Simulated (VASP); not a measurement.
# LaSb (Fm-3m) in VASP: relaxation of cell and atoms with PBEsol

Aim: the relaxation of cell and atoms of LaSb with PBEsol.

Everything below comes from runs of VASP 6.6.1. Logs are shortened: lines on timing, memory, paths and dates and some standing lists are left out, and cuts for length are marked.

## 1. The cell of the first run

Symmetry: Fm-3m, No. 225, cubic system. The conventional cell has a = 6.490 Å, b = 6.490 Å, c = 6.490 Å, α = 90.00°, β = 90.00°, γ = 90.00°. Within 4.3 Å of La (site symmetry m-3m) lie 6 Sb at 3.25 Å. Sb (site symmetry m-3m) has 6 La at 3.25 Å within 4.3 Å.

## 2. Relaxation of cell and atoms, PBEsol

File INCAR:

```
PREC     = Accurate       # precision mode
ENCUT    = 500            # plane-wave cutoff, eV
EDIFF    = 1E-7           # SCF threshold, eV
ISMEAR   = -1             # smearing method
SIGMA    = 0.1            # smearing width, eV
LREAL    = False          # projectors in reciprocal space
LASPH    = True           # aspherical terms in the spheres
NELM     = 200            # most SCF steps
ALGO     = Normal         # electronic algorithm
ISIF     = 3              # what is computed and relaxed
LWAVE    = False          # write WAVECAR
LCHARG   = False          # write CHGCAR
GGA      = PS             # functional
IBRION   = 2              # ionic algorithm
NSW      = 100            # ionic steps
EDIFFG   = -0.002         # ionic threshold
GGA_COMPAT= False        
NELMIN   = 4            
LMAXMIX  = 6              # l up to which the mixer works
```

File KPOINTS:

```
Automatic mesh
0
Gamma
  10 10 10
```

File POSCAR:

```
LaSb
1.0
    3.2450000000      3.2450000000      0.0000000000
   -3.2450000000      3.2450000000      0.0000000000
    0.0000000000      3.2450000000      3.2450000000
La Sb
1 1
Direct
    0.0000000000      0.0000000000      0.0000000000
    0.5000000000      0.5000000000      0.0000000000
```

Potentials or basis: VASP PAW PBE potentials, release 64 (La, Sb).

Started as:

```bash
> cat potpaw_PBE.64/La/POTCAR potpaw_PBE.64/Sb/POTCAR > POTCAR
> mpirun -np 1 vasp_std > vasp.out
```

OUTCAR:

```text
PREC = Accurate
   ENCUT = 500
   EDIFF = 1E-7
   ISMEAR = -1
   LREAL = False
   LASPH = True
   NELM = 200
   ISIF = 3
   GGA = PS
   IBRION = 2
   NSW = 100
   EDIFFG = -0.002
   NELMIN = 4

 ion  position               nearest neighbor table
   1  0.000  0.000  0.000-   2 3.25   2 3.25   2 3.25   2 3.25   2 3.25   2 3.25
   2  0.500  0.500  0.000-   1 3.25   1 3.25   1 3.25   1 3.25   1 3.25   1 3.25

  LATTYP: Found a face centered cubic cell.
 ALAT       =     6.4900000000

  Lattice vectors:

 A1 = (   0.0000000000,   3.2450000000,   3.2450000000)
 A2 = (   3.2450000000,   0.0000000000,   3.2450000000)
 A3 = (   3.2450000000,   3.2450000000,   0.0000000000)

Analysis of symmetry for initial positions (statically):
=====================================================================
 Subroutine PRICEL returns:
 Original cell was already a primitive cell.

 Routine SETGRP: Setting up the symmetry group for a
 face centered cubic supercell.

 Subroutine GETGRP returns: Found 48 space group operations
 (whereof 48 operations were pure point group operations)
 out of a pool of 48 trial point group operations.

The static configuration has the point symmetry O_h .

Analysis of symmetry for dynamics (positions and initial velocities):
=====================================================================
 Subroutine PRICEL returns:
 Original cell was already a primitive cell.

 Routine SETGRP: Setting up the symmetry group for a
 face centered cubic supercell.

 Subroutine GETGRP returns: Found 48 space group operations
 (whereof 48 operations were pure point group operations)
 out of a pool of 48 trial point group operations.

The dynamic configuration has the point symmetry O_h .

 Subroutine INISYM returns: Found 48 space group operations
 (whereof 48 operations are pure point group operations),
 and found     1 'primitive' translations

----------------------------------------------------------------------------------------

                                     Primitive cell

  volume of cell :      68.3399

  direct lattice vectors                    reciprocal lattice vectors
     3.245000000  3.245000000  0.000000000     0.154083205  0.154083205 -0.154083205
[... 97 lines left out ...]
   NELECT =      16.0000    total number of electrons
   NUPDOWN=      -1.0000    fix difference up-down
   EMIN   =  10.00;   EMAX   =-10.00  energy-range for DOS
   EFERMI =   0.00;   METHOD = LEGACY
   ISMEAR =    -1;   SIGMA  =   0.10  broadening in eV -4-tet -1-fermi 0-gaus
   EFERMI_NEDOS =   21; number of points for ismear=-14 and -15
   IALGO  =     38    algorithm
   IMIX   =      4    mixing-type and parameters
     AMIX     =   0.40;   BMIX     =  1.00
     AMIX_MAG =   1.60;   BMIX_MAG =  1.00
  volume/ion in A,a.u.               =      34.17       230.59
  Fermi-wavevector in a.u.,A,eV,Ry     =   1.008998  1.906729 13.851767  1.018076
  Thomas-Fermi vector in A             =   2.141899
   LORBIT       =      0    0 simple, 1 ext, 2 COOP (PROOUT), +10 PAW based schemes
   GGA     = PS    functional components
   LHFCALC =     F    Hartree Fock is set to
   AEXX    =    0.0000 exact exchange contribution
   IVDW    =     0    specifies the selected vdW correction
   LEPSILON=     F    determine dielectric tensor
   LRPA    =     F    only Hartree local field effects (RPA)
 conjugate gradient relaxation of ions
 non-spin polarized calculation
  energy-cutoff  :      500.00
  volume of cell :       68.34
 maximum number of plane-waves:      1807
 NGX is ok and might be reduce to    36
   NGX = 17   NGY = 17   NGZ = 17

--------------------------------------- Ionic step        1  -------------------------------------------

 number of electron      15.9999999 magnetization

 Free energy of the ion-electron system (eV)
  ---------------------------------------------------
  ext. energy  EPLUGINS =         0.00000000
  ---------------------------------------------------
  free energy    TOTEN  =       -12.41279109 eV

  energy without entropy =      -12.40150969  energy(sigma->0) =      -12.40715039

------------------------ aborting loop because EDIFF is reached ----------------------------------------

  FORCE on cell =-STRESS in cart. coord.  units (eV):
  Direction    XX          YY          ZZ          XY          YZ          ZX
  --------------------------------------------------------------------------------------
  -------------------------------------------------------------------------------------
  Total       -0.4225181     -0.4225181     -0.4225181      0.0000000      0.0000000      0.0000000
  in kB       -9.9056225     -9.9056225     -9.9056225      0.0000000      0.0000000      0.0000000
  external PRESSURE =      -9.9056225 kB  Pullay stress =       0.0000000 kB
[... 59 lines left out ...]
--------------------------------------- Ionic step        3  -------------------------------------------

 number of electron      15.9999999 magnetization

 Free energy of the ion-electron system (eV)
  ---------------------------------------------------
  ext. energy  EPLUGINS =         0.00000000
  ---------------------------------------------------
  free energy    TOTEN  =       -12.41660920 eV

  energy without entropy =      -12.40504205  energy(sigma->0) =      -12.41082563

 E-fermi :   6.7582     XC(G=0):  -9.6087

 val. band max:        6.7457564009   @ k =  -0.1000   0.1000   0.0000
 cond. band min:       6.7910633867   @ k =  -0.3000   0.3000   0.0000
 fundamental gap:      0.0453069859
 Fermi energy:         6.7581857308

 k-point     1 :       0.0000    0.0000    0.0000
  band No.  band energies     occupation
      1     -25.6910      2.00000
      2      -9.3139      2.00000
      3      -9.3139      2.00000
      4      -9.3139      2.00000
      5      -2.2594      2.00000
      6       6.9808      0.19480
      7       6.9808      0.19480
      8       6.9808      0.19480
      9       7.9824      0.00001
     10       7.9824      0.00001
     11       7.9824      0.00001
     12       8.7309      0.00000
[... 331 lines left out ...]
 k-point    24 :       0.4000    0.3000    0.0000
  band No.  band energies     occupation
      1     -25.6647      2.00000
      2      -9.5682      2.00000
      3      -9.4816      2.00000
      4      -9.3726      2.00000
      5      -1.2786      2.00000
      6       4.4850      2.00000
      7       5.2491      2.00000
      8       5.5346      1.99999
      9       8.0819      0.00000
     10       8.9249      0.00000
     11       8.9309      0.00000
     12       9.0739      0.00000

 [... further k-points ...]
[... 5 lines left out ...]
  --------------------------------------------------------------------------------------
  -------------------------------------------------------------------------------------
  Total        0.0004664      0.0004664      0.0004664      0.0000000      0.0000000      0.0000000
  in kB        0.0111314      0.0111314      0.0111314      0.0000000      0.0000000      0.0000000
  external PRESSURE =       0.0111314 kB  Pullay stress =       0.0000000 kB
[... 17 lines left out ...]
  FREE ENERGIE OF THE ION-ELECTRON SYSTEM (eV)
  ---------------------------------------------------
  free  energy   TOTEN  =       -12.4166092028 eV

  energy  without entropy=      -12.4050420518  energy(sigma->0) =      -12.41082563

 reached required accuracy - stopping structural energy minimisation
```

It took 3.8 min on 1 thread of Intel Xeon 8481C, shared host; peak memory 0.25 GiB.

What came out:

| Quantity | Value |
| --- | --- |
| Free energy | -12.4166 eV |
| Relaxed volume | 33.56 Å³/atom |
| Relaxed cell | a = 4.562 Å, b = 4.562 Å, c = 4.562 Å, α = 60.00°, β = 60.00°, γ = 90.00° |
| Space group after relaxing (to 0.1 Å) | Fm-3m (No. 225) |
| Energy gained by relaxing | 1.9 meV/atom |
| Ionic steps | 3 |
| Pressure after relaxing | 0.0 GPa |
| Band gap on the k mesh | zero (bands 8 and 9 overlap by 0.50 eV) |

The path:
```csv
step,energy change (eV),largest force (eV/Å),pressure (GPa),volume (Å³)
1,0.0000,0.0000,-0.99,68.34
2,-0.0018,0.0000,0.75,66.27
3,-0.0038,0.0000,0.00,67.12
```

Final structure:
```
CELL_PARAMETERS angstrom
3.22564 3.22564 0.00000
-3.22564 3.22564 0.00000
0.00000 3.22564 3.22564
ATOMIC_POSITIONS crystal
La 0.00000 0.00000 0.00000
Sb 0.50000 0.50000 0.00000
```

Caveat: semilocal functionals underestimate gaps, and a narrow one can read as zero; the PAW data sets were made with another functional, which shifts forces and pressure a little; spin-orbit coupling is left out, which moves the levels of the heavy elements.

The gap in the log of VASP goes by the Fermi energy; the results here count the filled bands.